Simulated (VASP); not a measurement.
Input of a VASP 6.6.1 run:

INCAR

```
SYSTEM = BrCl
PREC = Accurate
ENCUT = 520
EDIFF = 1E-6
ISMEAR = 0
SIGMA = 0.1
LREAL = .FALSE.
LASPH = .TRUE.
NELM = 100
ALGO = Fast
ISIF = 2
LWAVE = .FALSE.
LCHARG = .TRUE.
GGA = CA
LELF = .TRUE.
LVHAR = .TRUE.
NBANDS = 22
```

KPOINTS

```
regular mesh
0
G
  4 4 4
  0 0 0
```

POSCAR

```
BrCl
1.0
    3.9388730000     -2.4637580000      0.0000000000
    3.9388730000      2.4637580000      0.0000000000
    0.0000000000      0.0000000000      7.8107010000
Br Cl
2 2
Direct
    0.0000000000      0.0000000000      0.0000000000
    0.0000000000      0.0000000000      0.5000000000
    0.2866480000      0.7133520000      0.2500000000
    0.7133520000      0.2866480000      0.7500000000
```

Potentials or basis: VASP PAW LDA potentials, release 64 (Br, Cl).

Run with:

```console
$ cat potpaw_LDA.64/Br/POTCAR potpaw_LDA.64/Cl/POTCAR > POTCAR
$ mpirun -np 1 vasp_std > vasp.out
```

Problem. What does it give for the pressure?

Solution. -1.9 GPa.

Problem. Predict the band gap on the k mesh.

Solution. 1.67 eV, indirect (least direct gap 1.76 eV).

Problem. Predict the largest force.

Solution. 0.311 eV/Å.

Forces on the atoms (eV/Å):
```
Br   0.000  0.000  0.000
Br   0.000  0.000  0.000
Cl   0.000  0.311  0.000
Cl   0.000 -0.311  0.000
```

A k mesh can miss the band edges. As with any semilocal functional, this LDA gap is likely too small.

The LDA single point behind this (4 atoms in its input) took 54 s on one MPI rank of AMD EPYC 9R45 (Zen 5). The host was shared, so the time is rough.
